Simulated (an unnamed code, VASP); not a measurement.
# TeWSe: VASP beside the unnamed code, part 2 of 2

Wanted: the spread between two codes on one cell, functional and k mesh. Of the first pair: The structure shown is the start of the unnamed-code relaxation below; VASP solves that cell, so the two are compared at the walk's first step.

VASP 6.6.1 and the unnamed code.

So far: Starting point; the unnamed code: relaxation, PBE; VASP: single point, PBE, start cell, pair 1.

### 3. VASP: single point, PBE, start cell, pair 1 (continued)

Level of this step: PBE, no spin polarisation; plane waves and PAW (W, Te, Se) (VASP).

Numbers of over 12 decimals in the logs are rounded to 6 here.

OUTCAR, selected parts (step 3):

```text
ion  position               nearest neighbor table
   1  0.667  0.333  0.319-   3 2.63   2 2.63   3 2.63   3 2.63   2 2.63   2 2.63
   2  0.000  0.000  0.263-   1 2.63   1 2.63   1 2.63
   3  0.000  0.000  0.375-   1 2.63   1 2.63   1 2.63

  LATTYP: Found a hexagonal cell.
 ALAT       =     3.4289020000
 C/A-ratio  =     8.9555895736

 Subroutine GETGRP returns: Found  6 space group operations
 (whereof  6 operations were pure point group operations)

The static configuration has the point symmetry C_3v.

 Found     12 irreducible k-points:

   k-points           NKPTS =     12   k-points in BZ     NKDIM =     12   number of bands    NBANDS=     15

   dimension x,y,z NGX =    28 NGY =   28 NGZ =  240
   dimension x,y,z NGXF=    56 NGYF=   56 NGZF=  480

   ENCUT  =  520.0 eV  38.22 Ry    6.18 a.u.   6.38  6.38 57.10*2*pi/ulx,y,z

   NELECT =      18.0000    total number of electrons

 k-points in reciprocal lattice and weights: Automatic mesh
   0.00000000  0.00000000  0.00000000       0.012
   0.11111111 -0.00000000  0.00000000       0.074
   0.22222222  0.00000000  0.00000000       0.074
   0.33333333  0.00000000  0.00000000       0.074
   0.44444444  0.00000000  0.00000000       0.074
   0.11111111  0.11111111  0.00000000       0.074
   0.22222222  0.11111111  0.00000000       0.148
   0.33333333  0.11111111  0.00000000       0.148
   0.44444444  0.11111111  0.00000000       0.074
   0.22222222  0.22222222  0.00000000       0.074
   0.33333333  0.22222222  0.00000000       0.148
   0.33333333  0.33333333  0.00000000       0.025

 dipolmoment           0.000000      0.000000      0.023239 electrons x Angstroem

 average (electrostatic) potential at core
       1 -48.2044       2 -96.7737       3 -60.7255

 E-fermi :  -1.9284

 k-point     1 :       0.0000    0.0000    0.0000
  band No.  band energies     occupation
    ...
      5      -4.6787      2.00000
      6      -4.5368      2.00000
      7      -3.6235      2.00000
      8      -3.6235      2.00000
      9      -2.9630      2.00000
     10      -0.0677      0.00000
     11      -0.0677      0.00000
     12       1.4086      0.00000
     13       1.4086      0.00000
     14       1.4912      0.00000
    ...

 k-point     2 :       0.1111   -0.0000    0.0000
  band No.  band energies     occupation
    ...
      5      -4.8714      2.00000
      6      -4.5226      2.00000
      7      -3.8870      2.00000
      8      -3.5832      2.00000
      9      -3.0169      2.00000
     10      -0.4867      0.00000
     11      -0.0392      0.00000
     12       0.5947      0.00000
     13       1.3216      0.00000
     14       1.8557      0.00000
    ...

 k-point     3 :       0.2222    0.0000    0.0000
  band No.  band energies     occupation
    ...
      5      -5.6412      2.00000
      6      -4.4686      2.00000
      7      -4.0735      2.00000
      8      -3.8939      2.00000
      9      -3.3341      2.00000
     10      -0.7788      0.00000
     11      -0.2603      0.00000
     12       0.0575      0.00000
     13       1.4199      0.00000
     14       2.4139      0.00000
    ...

  Total        1.0532660      1.0532658      1.7162933     -0.0000000      0.0000000      0.0000000
  in kB        5.3970775      5.3970766      8.7945191     -0.0000000      0.0000000      0.0000000
  external PRESSURE =       6.5295578 kB  Pullay stress =       0.0000000 kB

  energy-cutoff  :      520.00
  volume of cell :      312.67
      direct lattice vectors                 reciprocal lattice vectors
     3.428902000  0.000000000  0.000000000     0.291638548  0.168377608  0.000000000
    -1.714451000  2.969516000  0.000000000     0.000000000  0.336755215  0.000000000
     0.000000000  0.000000000 30.707839000     0.000000000  0.000000000  0.032564975

 POSITION                                       TOTAL-FORCE (eV/Angst)
 -----------------------------------------------------------------------------------
      1.71445      0.98984      9.79329         0.000000     -0.000000      3.265602
      0.00000      0.00000      8.06633         0.000000      0.000000     -2.132942
      0.00000      0.00000     11.52025        -0.000000     -0.000000     -1.132660
 -----------------------------------------------------------------------------------
    total drift:                                0.000000     -0.000010     -0.000369

  FREE ENERGIE OF THE ION-ELECTRON SYSTEM (eV)
  ---------------------------------------------------
  free  energy   TOTEN  =       -20.2841880400 eV

  energy  without entropy=      -20.2841878410  energy(sigma->0) =      -20.28418794

 vacuum level on the upper side and lower side of the slab         2.618         2.205

 total charge
# of ion       s       p       d       tot
------------------------------------------
    1        0.526   0.566   4.173   5.266
    2        1.379   2.064   0.087   3.531
    3        1.475   2.291   0.051   3.817
--------------------------------------------------
tot          3.381   4.922   4.311  12.614

[... 3 further parts left out ...]
```

This run has no spin polarisation, so a moment on W, if there is one, isn't seen. The data set W keeps the semicore shell frozen, which is cheaper and a little less accurate.

### 4. Differences

Known differences besides the potentials themselves: the unnamed code cuts the interaction across the vacuum, VASP repeats the sheet with a dipole correction (LDIPOL); the data sets hold 46 valence electrons in the unnamed code (on its default PAW (the set named soft_2) files) and 18 in VASP; the cutoff is 420 eV in the unnamed code and 520 eV in VASP. Total energies have different zeros and are not compared.

Forces (eV/Å; atoms numbered as in POSCAR):

```csv
atom,"unnamed code x, y, z","VASP x, y, z"
W1,"0.000, 0.000, 3.302","0.000, 0.000, 3.266"
Te2,"0.000, 0.000, -2.214","0.000, 0.000, -2.133"
Se3,"0.000, 0.000, -1.089","0.000, 0.000, -1.133"
```

The forces differ by 33 meV/Å r.m.s., which is 2.4 % of the r.m.s. force of 1.354 eV/Å (both taken over all components). Where the cell holds vacuum, a pressure given here is an average over it and none of the material.

### 5. The unnamed code: relaxation, PBE

This run makes the geometry at which the two programs are then compared.

The structure compared here is the end of the unnamed-code relaxation.

This is the run of step 2 again, met here at its other cell.

### 6. VASP: single point, PBE, relaxed cell, pair 2

The same cell, functional, mesh and smearing now go to VASP, with its own data sets.

Input file INCAR:

```
SYSTEM = TeWSe
PREC = Accurate
ENCUT = 520
EDIFF = 1E-06
NELM = 120
ISMEAR = -1
SIGMA = 0.05
LREAL = .FALSE.
ALGO = Normal
GGA = PE
NBANDS = 15
LASPH = .TRUE.
LORBIT = 11
LWAVE = .FALSE.
LCHARG = .FALSE.
ISIF = 2
LDIPOL = .TRUE.
IDIPOL = 3
DIPOL = 0.5 0.5 0.319
LVHAR = .TRUE.
GGA_COMPAT = .FALSE.
EFERMI = MIDGAP
NELMDL = -8
```

Input file POSCAR:

```
TeWSe
1.0
    3.4372130576      0.0000000029      0.0000000000
   -1.7186065313      2.9767138246      0.0000000000
    0.0000000000      0.0000000000     30.7078389945
W Te Se
1 1 1
Direct
    0.6666666667      0.3333333333      0.3216210067
    0.0000000000      0.0000000000      0.2606366887
    0.0000000000      0.0000000000      0.3744967142
```

Input file KPOINTS:

```
Automatic mesh
0
Gamma
9 9 1
0 0 0
```

Potentials, in the order of the species: W, Te and Se (PBE family, release 64).

On the command line:

```
$ mpirun -np 1 vasp_std
```

The program printed:

```text
[... set-up lines as in an earlier step ...]
 entering main loop
       N       E                     dE             d eps       ncg     rms          rms(c)
DAV:   1     0.124629731136E+03    0.12463E+03   -0.52350E+03   360   0.821E+02
DAV:   2    -0.481777087020E+01   -0.12945E+03   -0.12104E+03   613   0.140E+02
DAV:   3    -0.210235642667E+02   -0.16206E+02   -0.15969E+02   507   0.631E+01
DAV:   4    -0.214237113402E+02   -0.40015E+00   -0.39796E+00   481   0.128E+01
[...]
DAV:  26    -0.204895843876E+02   -0.18722E-05   -0.31169E-08   320   0.847E-04    0.643E-04
DAV:  27    -0.204895858518E+02   -0.14642E-05   -0.36038E-08   355   0.740E-04    0.351E-04
DAV:  28    -0.204895863286E+02   -0.47681E-06   -0.10142E-08   362   0.654E-04
   1 F= -.20489586E+02 E0= -.20489586E+02  d E =-.123836E-06
```

OUTCAR, selected parts (step 6):

```text
  Total       -0.2053352     -0.2053352     -0.2381355     -0.0000000      0.0000000      0.0000000
  in kB       -1.0470831     -1.0470831     -1.2143448     -0.0000000      0.0000000      0.0000000
  external PRESSURE =      -1.1028370 kB  Pullay stress =       0.0000000 kB

 POSITION                                       TOTAL-FORCE (eV/Angst)
 -----------------------------------------------------------------------------------
      1.71861      0.99224      9.87629        -0.000000      0.000000     -0.018925
      0.00000      0.00000      8.00359        -0.000000      0.000000      0.073833
      0.00000      0.00000     11.49998         0.000000     -0.000000     -0.054908
 -----------------------------------------------------------------------------------
    total drift:                                0.000000     -0.000000     -0.000221

  FREE ENERGIE OF THE ION-ELECTRON SYSTEM (eV)
  ---------------------------------------------------
  free  energy   TOTEN  =       -20.4895863286 eV

  energy  without entropy=      -20.4895862047  energy(sigma->0) =      -20.48958627

[... 1 part as in an earlier step ...]

[... 2 further parts left out ...]
[key lines of the parts left out:]
E-fermi :  -1.8776
```

### 7. Side by side

What differs besides the data sets and the points named for the pairs above, as far as they apply: the data sets hold 46 valence electrons in the unnamed code (on its default PAW (the set named soft_2) files) and 18 in VASP. Total energies have different zeros and are not compared.

Compared:

| quantity | unnamed code | VASP | difference |
| --- | --- | --- | --- |
| gap on the k mesh (eV) | 1.351 | 1.339 | +0.012 |

Forces (eV/Å; atoms numbered as in POSCAR):

```
atom      unnamed x, y, z          VASP x, y, z
  W1  0.000, 0.000, 0.000  0.000, 0.000, -0.019
 Te2  0.000, 0.000, 0.000   0.000, 0.000, 0.074
 Se3  0.000, 0.000, 0.000  0.000, 0.000, -0.055
```

The forces differ by 31 meV/Å r.m.s., where the r.m.s. force is 0.000 eV/Å in the unnamed code and 0.031 eV/Å in VASP: the atoms lie near their places of rest in the unnamed code, so a percentage would say little (all taken over all components). A gap on the mesh is an upper bound, since the band edges may lie between its points; neither run holds spin-orbit coupling, which can move the band edges of a compound of W. Where the cell holds vacuum, a pressure given here is an average over it and none of the material.

### 8. Outcome

| Item | Value |
| --- | --- |
| r.m.s. force difference (single point, PBE, start cell, pair 1) | 2.4 % of the r.m.s. force |
| r.m.s. force difference (single point, PBE, relaxed cell, pair 2) | 31 meV/Å |

What this shows: The r.m.s. force difference is 31 meV/Å (single point, PBE, relaxed cell, pair 2), beyond the 12 meV/Å picked in this series as the mark of a large difference. The data sets hold unlike numbers of valence electrons (46 in the unnamed code and 18 in VASP), so part of the differences may come from the potentials. What causes the difference of the single point, PBE, relaxed cell, pair 2 pair stays open here. Such differences can come from data sets, numerical settings and the points named under the comparisons, not from the functional's error against experiment.

[Lines on the potential files, build, host, timing and source positions are cut from VASP's logs without a mark.]

[Logs are printed without paths, hosts, clocks, repeated set-up lines and the standing remarks that a program may print on its own settings, such as how far it seeks lower states.]

[Hosts, paths, dates, database ids (printed as entryN), source tags and the programs' standing remarks are cut or masked in the printed files.]

[VASP runs that did not converge can be left out without a line of their own.]
